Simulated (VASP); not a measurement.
# Hf3CuSi4O16 (a cell with a defect) in VASP: single point with PBE

Aim: the single point of Hf3CuSi4O16 (a cell with a defect) with PBE.

Everything below comes from runs of VASP 6.6.1. Logs are shortened: lines on timing, memory, paths and dates and some standing lists are left out, and cuts for length are marked.

## (1) The cell of the first run

The cell holds a defect, 24 atoms: a = 6.647 Å, b = 6.647 Å, c = 6.015 Å, α = 90.00°, β = 90.00°, γ = 90.00°.

## (2) Single point, PBE

Contents of INCAR:

```
PREC = Accurate ; ENCUT = 520
EDIFF = 1E-6 ; ISMEAR = 0
SIGMA = 0.01 ; LREAL = False
LASPH = True ; NELM = 120
ALGO = Normal ; ISIF = 2
LWAVE = False ; LCHARG = False
GGA = PE ; NBANDS = 94
NELECT = 156.0 ; GGA_COMPAT = False
```

Contents of KPOINTS:

```
Automatic mesh
0
Gamma
  1 1 1
  0.25 0.25 0.25
```

Contents of POSCAR:

```
Hf3CuSi4O16
1.0
    6.6465279200      0.0000000000      0.0000000000
    0.0000000000      6.6465279200      0.0000000000
    0.0000000000      0.0000000000      6.0147349600
Hf Cu Si O
3 1 4 16
Direct
    0.0003335159     -0.0000711639     -0.0002000047
    0.0011337679      0.4986762126      0.2568066351
    0.5011960462      0.0005611850      0.7428412675
    0.5011524704      0.5017821442      0.4997345564
    0.0012418597      0.4994218930      0.7439640792
    0.5006737300      0.0003106205      0.2556351323
    0.0011440721     -0.0009350599      0.4998072096
    0.5012435564      0.4999684091     -0.0001858954
    0.0010710878      0.8176535224      0.3184570977
    0.5013122849      0.2948893570      0.8499226401
    0.1824640388      0.5010646500      0.5647334984
    0.6913249691      0.0006178135      0.0785474753
    0.3109772195      0.0007322781      0.0773979524
    0.8199689246      0.4973947891      0.5647474312
    0.0018539901      0.1807579363      0.3190597611
    0.5018466827      0.7054970940      0.8510163446
    0.2956353330      0.4995162368      0.1485445253
    0.8193103778     -0.0007305316      0.6804735527
    0.0001696426      0.6895925443      0.9216085205
    0.5012712408      0.1814280726      0.4350678026
    0.0010988714      0.3092173516      0.9216149320
    0.4992745428      0.8189113052      0.4345961926
    0.1824431398     -0.0010831961      0.6812145226
    0.7062536152      0.4990888138      0.1497366811
```

Potentials or basis: VASP PAW PBE potentials, release 64 (Hf_pv, Cu, Si, O).

Command:

```console
$ cat potpaw_PBE.64/Hf_pv/POTCAR potpaw_PBE.64/Cu/POTCAR potpaw_PBE.64/Si/POTCAR potpaw_PBE.64/O/POTCAR > POTCAR
$ mpirun -np 1 vasp_std > vasp.out
```

OUTCAR:

```text
PREC = Accurate
   ENCUT = 520
   EDIFF = 1E-6
   ISMEAR = 0
   LREAL = False
   LASPH = True
   NELM = 120
   ISIF = 2
   GGA = PE
   NELECT = 156.0

 ion  position               nearest neighbor table
   1  0.000  1.000  1.000-  12 2.11  21 2.11  19 2.12  13 2.12  15 2.27  18 2.27  23 2.27   9 2.27
                             7 3.01   7 3.01   2 3.66   3 3.66   3 3.67   2 3.67
   2  0.001  0.499  0.257-  17 2.06  24 2.06  15 2.15   9 2.15  14 2.21  11 2.21  21 2.38  19 2.38
                             5 2.93   5 3.08   1 3.66   1 3.67
   3  0.501  0.001  0.743-  10 2.06  16 2.07  18 2.15  23 2.15  20 2.21  22 2.21  13 2.38  12 2.38
                             6 2.93   6 3.08   1 3.66   1 3.67
   4  0.501  0.502  0.500-  22 2.14  11 2.15  14 2.15  20 2.16
   5  0.001  0.499  0.744-  11 1.62  14 1.62  19 1.66  21 1.66   2 2.93   2 3.08
   6  0.501  0.000  0.256-  22 1.62  20 1.62  13 1.65  12 1.66   3 2.93   3 3.08
   7  0.001  0.999  0.500-  15 1.62  18 1.63  23 1.63   9 1.63   1 3.01   1 3.01
   8  0.501  0.500  1.000-  16 1.63  17 1.63  24 1.63  10 1.63
   9  0.001  0.818  0.318-   7 1.63   2 2.15   1 2.27
  10  0.501  0.295  0.850-   8 1.63   3 2.06
  11  0.182  0.501  0.565-   5 1.62   4 2.15   2 2.21
  12  0.691  0.001  0.079-   6 1.66   1 2.11   3 2.38
  13  0.311  0.001  0.077-   6 1.65   1 2.12   3 2.38
  14  0.820  0.497  0.565-   5 1.62   4 2.15   2 2.21
  15  0.002  0.181  0.319-   7 1.62   2 2.15   1 2.27
  16  0.502  0.705  0.851-   8 1.63   3 2.07
  17  0.296  0.500  0.149-   8 1.63   2 2.06
  18  0.819  0.999  0.680-   7 1.63   3 2.15   1 2.27
  19  0.000  0.690  0.922-   5 1.66   1 2.12   2 2.38
  20  0.501  0.181  0.435-   6 1.62   4 2.16   3 2.21
  21  0.001  0.309  0.922-   5 1.66   1 2.11   2 2.38
  22  0.499  0.819  0.435-   6 1.62   4 2.14   3 2.21
  23  0.182  0.999  0.681-   7 1.63   3 2.15   1 2.27
  24  0.706  0.499  0.150-   8 1.63   2 2.06

  LATTYP: Found a simple tetragonal cell.
 ALAT       =     6.6465279200
 C/A-ratio  =     0.9049439094

  Lattice vectors:

 A1 = (   6.6465279200,   0.0000000000,   0.0000000000)
 A2 = (   0.0000000000,   6.6465279200,   0.0000000000)
 A3 = (   0.0000000000,   0.0000000000,   6.0147349600)

Analysis of symmetry for initial positions (statically):
=====================================================================
 Subroutine PRICEL returns:
 Original cell was already a primitive cell.

 Routine SETGRP: Setting up the symmetry group for a
 simple tetragonal supercell.

 Subroutine GETGRP returns: Found  1 space group operations
 (whereof  1 operations were pure point group operations)
 out of a pool of 16 trial point group operations.

The static configuration has the point symmetry C_1 .

Analysis of symmetry for dynamics (positions and initial velocities):
=====================================================================
 Subroutine PRICEL returns:
 Original cell was already a primitive cell.

 Routine SETGRP: Setting up the symmetry group for a
 simple tetragonal supercell.

 Subroutine GETGRP returns: Found  1 space group operations
 (whereof  1 operations were pure point group operations)
 out of a pool of 16 trial point group operations.

The dynamic configuration has the point symmetry C_1 .

 Subroutine INISYM returns: Found  1 space group operations
 (whereof  1 operations are pure point group operations),
 and found     1 'primitive' translations

----------------------------------------------------------------------------------------

                                     Primitive cell

  volume of cell :     265.7089

  direct lattice vectors                    reciprocal lattice vectors
     6.646527920  0.000000000  0.000000000     0.150454495  0.000000000  0.000000000
     0.000000000  6.646527920  0.000000000     0.000000000  0.150454495  0.000000000
     0.000000000  0.000000000  6.014734960     0.000000000  0.000000000  0.166258365

  length of vectors
     6.646527920  6.646527920  6.014734960     0.150454495  0.150454495  0.166258365

  position of ions in fractional coordinates (direct lattice)
     0.000333516  0.999928836  0.999799995
     0.001133768  0.498676213  0.256806635
     0.501196046  0.000561185  0.742841267
     0.501152470  0.501782144  0.499734556
     0.001241860  0.499421893  0.743964079
     0.500673730  0.000310621  0.255635132
[... 16 lines left out ...]
     0.182443140  0.998916804  0.681214523
     0.706253615  0.499088814  0.149736681

  ion indices of the primitive-cell ions
   primitive index   ion index
                 1           1
                 2           2
                 3           3
                 4           4
                 5           5
                 6           6
[... 16 lines left out ...]
                23          23
                24          24

----------------------------------------------------------------------------------------

 KPOINTS: Automatic mesh

Automatic generation of k-mesh.
 Grid dimensions read from file:
 generate k-points for:    1    1    1

 Generating k-lattice:

  Cartesian coordinates                     Fractional coordinates (reciprocal lattice)
     0.150454495  0.000000000  0.000000000     1.000000000  0.000000000  0.000000000
     0.000000000  0.150454495  0.000000000     0.000000000  1.000000000  0.000000000
     0.000000000  0.000000000  0.166258365     0.000000000  0.000000000  1.000000000

  Length of vectors
     0.150454495  0.150454495  0.166258365

  Shift w.r.t. Gamma in fractional coordinates (k-lattice)
     0.250000000  0.250000000  0.250000000

 Subroutine IBZKPT returns following result:
 ===========================================

 Found      4 irreducible k-points:

 Following reciprocal coordinates:
            Coordinates               Weight
  0.250000  0.250000  0.250000      2.000000
 -0.250000  0.250000  0.250000      2.000000
 -0.250000 -0.250000  0.250000      2.000000
  0.250000 -0.250000  0.250000      2.000000
   k-points           NKPTS =      4   k-points in BZ     NKDIM =      4   number of bands    NBANDS=     94
   number of dos      NEDOS =    301   number of ions     NIONS =     24
   total plane-waves  NPLWV = 120000
   dimension x,y,z NGX =    50 NGY =   50 NGZ =   48
   dimension x,y,z NGXF=   100 NGYF=  100 NGZF=   96
   ions per type =               3   1   4  16
   NGX,Y,Z   is equivalent  to a cutoff of  12.51, 12.51, 13.27 a.u.
   NGXF,Y,Z  is equivalent  to a cutoff of  25.01, 25.01, 26.53 a.u.
 SYSTEM =  unknown system
   PREC   = accura    normal or accurate (medium, high low for compatibility)
   ISTART =      0    job   : 0-new  1-cont  2-samecut
   ICHARG =      2    charge: 1-file 2-atom 10-const
   ISPIN  =      1    spin polarized calculation?
   LNONCOLLINEAR =      F non collinear calculations
   LSORBIT =      F    spin-orbit coupling
   LASPH  =      T    aspherical Exc in radial PAW
   ENCUT  =  520.0 eV  38.22 Ry    6.18 a.u.  12.36 12.36 11.18*2*pi/ulx,y,z
   NELM   =    120;   NELMIN=  2; NELMDL= -5     # of ELM steps
   EDIFF  = 0.1E-05   stopping-criterion for ELM
   LREAL  =      F    real-space projection
   EDIFFG = 0.1E-04   stopping-criterion for IOM
   NSW    =      0    number of steps for IOM
   IBRION =     -1    ionic relax: 0-MD 1-quasi-New 2-CG
   NFREE  =      0    steps in history (QN), initial steepest desc. (CG)
   ISIF   =      2    stress and relaxation
   ISYM   =      2    0-nonsym 1-usesym 2-fastsym
   POTIM  = 0.5000    time-step for ionic-motion
   TEBEG  =    0.0;   TEEND  =   0.0 temperature during run
   PSTRESS=    0.0 pullay stress
   NELECT =     156.0000    total number of electrons
   NUPDOWN=      -1.0000    fix difference up-down
   EMIN   =  10.00;   EMAX   =-10.00  energy-range for DOS
   EFERMI =   0.00;   METHOD = LEGACY
   ISMEAR =     0;   SIGMA  =   0.01  broadening in eV -4-tet -1-fermi 0-gaus
   EFERMI_NEDOS =   21; number of points for ismear=-14 and -15
   IALGO  =     38    algorithm
   IMIX   =      4    mixing-type and parameters
     AMIX     =   0.40;   BMIX     =  1.00
     AMIX_MAG =   1.60;   BMIX_MAG =  1.00
  volume/ion in A,a.u.               =      11.07        74.71
  Fermi-wavevector in a.u.,A,eV,Ry     =   1.370822  2.590477 25.567418  1.879152
  Thomas-Fermi vector in A             =   2.496574
   LORBIT       =      0    0 simple, 1 ext, 2 COOP (PROOUT), +10 PAW based schemes
   GGA     = PE    functional components
   LHFCALC =     F    Hartree Fock is set to
   AEXX    =    0.0000 exact exchange contribution
   IVDW    =     0    specifies the selected vdW correction
   LEPSILON=     F    determine dielectric tensor
   LRPA    =     F    only Hartree local field effects (RPA)
 non-spin polarized calculation
 Gauss-broadening in eV      SIGMA  =   0.01
  energy-cutoff  :      520.00
  volume of cell :      265.71
 maximum number of plane-waves:      7149
 NGX is ok and might be reduce to    50
   NGX = 25   NGY = 25   NGZ = 23

 number of electron     155.9999975 magnetization

 Free energy of the ion-electron system (eV)
  ---------------------------------------------------
  ext. energy  EPLUGINS =         0.00000000
  ---------------------------------------------------
  free energy    TOTEN  =      -185.98921733 eV

  energy without entropy =     -185.98921733  energy(sigma->0) =     -185.98921733

 E-fermi :   7.0884     XC(G=0): -10.9718

 val. band max:        7.0114218319   @ k =   0.2500  -0.2500   0.2500
 cond. band min:       7.8889680855   @ k =  -0.2500  -0.2500   0.2500
 fundamental gap:      0.8775462536
 Fermi energy:         7.0883504396

 k-point     1 :       0.2500    0.2500    0.2500
  band No.  band energies     occupation
      1     -27.3070      2.00000
      2     -27.2503      2.00000
      3     -27.2497      2.00000
      4     -26.6961      2.00000
      5     -26.6912      2.00000
      6     -26.5740      2.00000
[... 82 lines left out ...]
     89      10.0234      0.00000
     90      10.2328      0.00000

 k-point     2 :      -0.2500    0.2500    0.2500
  band No.  band energies     occupation
      1     -27.3070      2.00000
      2     -27.2507      2.00000
      3     -27.2493      2.00000
      4     -26.6961      2.00000
      5     -26.6912      2.00000
      6     -26.5740      2.00000
[... 82 lines left out ...]
     89      10.0226      0.00000
     90      10.2301      0.00000

 k-point     3 :      -0.2500   -0.2500    0.2500
  band No.  band energies     occupation
      1     -27.3070      2.00000
      2     -27.2503      2.00000
      3     -27.2497      2.00000
      4     -26.6961      2.00000
      5     -26.6912      2.00000
      6     -26.5740      2.00000
[... 82 lines left out ...]
     89      10.0201      0.00000
     90      10.2308      0.00000

 k-point     4 :       0.2500   -0.2500    0.2500
  band No.  band energies     occupation
      1     -27.3070      2.00000
      2     -27.2507      2.00000
      3     -27.2493      2.00000
      4     -26.6962      2.00000
      5     -26.6912      2.00000
      6     -26.5740      2.00000
[... 82 lines left out ...]
     89      10.0208      0.00000
     90      10.2322      0.00000
 [bands above 90 left out]

------------------------ aborting loop because EDIFF is reached ----------------------------------------

  FORCE on cell =-STRESS in cart. coord.  units (eV):
  Direction    XX          YY          ZZ          XY          YZ          ZX
  --------------------------------------------------------------------------------------
  -------------------------------------------------------------------------------------
  Total       30.5271223     30.5319832     29.1823858     -0.0773994     -0.0159953      0.0137627
  in kB      184.0730836    184.1023940    175.9645627     -0.4667047     -0.0964487      0.0829863
  external PRESSURE =     181.3800134 kB  Pullay stress =       0.0000000 kB

 VOLUME and BASIS-vectors are now :
 -----------------------------------------------------------------------------
  energy-cutoff  :      520.00
  volume of cell :      265.71
      direct lattice vectors                 reciprocal lattice vectors
     6.646527920  0.000000000  0.000000000     0.150454495  0.000000000  0.000000000
     0.000000000  6.646527920  0.000000000     0.000000000  0.150454495  0.000000000
     0.000000000  0.000000000  6.014734960     0.000000000  0.000000000  0.166258365

 POSITION                                       TOTAL-FORCE (eV/Angst)
 -----------------------------------------------------------------------------------
      0.00222      6.64605      6.01353         0.082184     -0.079271      0.000081
      0.00754      3.31447      1.54462        -0.005747      0.073359      0.022994
      3.33121      0.00373      4.46799        -0.054269     -0.032236     -0.026405
      3.33092      3.33511      3.00577         0.003622     -0.032536      0.001098
      0.00825      3.31942      4.47475        -0.023351      0.032394      0.049191
      3.32774      0.00206      1.53758        -0.023834      0.016755     -0.049722
[... 16 lines left out ...]
      1.21261      6.63933      4.09732         0.105330      0.025546      0.115839
      4.69413      3.31721      0.90063         0.176804      0.002078      0.049255
 -----------------------------------------------------------------------------------
    total drift:                                0.001250     -0.001521      0.000139

  FREE ENERGIE OF THE ION-ELECTRON SYSTEM (eV)
  ---------------------------------------------------
  free  energy   TOTEN  =      -185.9892173274 eV

  energy  without entropy=     -185.9892173274  energy(sigma->0) =     -185.98921733
```

Run time: 2.5 min. Hardware: 1 thread of Intel Xeon (Emerald Rapids), shared host; peak memory 0.38 GiB.

What came out:

* Free energy: -185.9892 eV
* Largest force: 0.210 eV/Å

Forces in eV/Å, atoms in the order of the input:
```
Hf   0.082 -0.079  0.000
Hf  -0.006  0.073  0.023
Hf  -0.054 -0.032 -0.026
Cu   0.004 -0.033  0.001
Si  -0.023  0.032  0.049
Si  -0.024  0.017 -0.050
Si   0.031 -0.039  0.000
Si   0.009 -0.009 -0.001
O   -0.018 -0.103 -0.113
O    0.002 -0.164 -0.048
O    0.009 -0.036 -0.117
O    0.113 -0.012 -0.115
O   -0.133 -0.013 -0.097
O   -0.001  0.031 -0.130
O   -0.008  0.132 -0.148
O    0.001  0.198 -0.069
O   -0.187  0.000  0.067
O   -0.126  0.005  0.144
O    0.008  0.123  0.101
O   -0.011  0.006  0.124
O    0.008 -0.121  0.111
O    0.041 -0.004  0.129
O    0.105  0.026  0.116
O    0.177  0.002  0.049
```

Caveat: the cell carries a net charge on a neutralising background, which shifts energy and pressure; the cell is charged against a uniform background, so pressure and absolute levels hang on convention; spin-orbit coupling is left out, which moves the levels of the heavy elements.
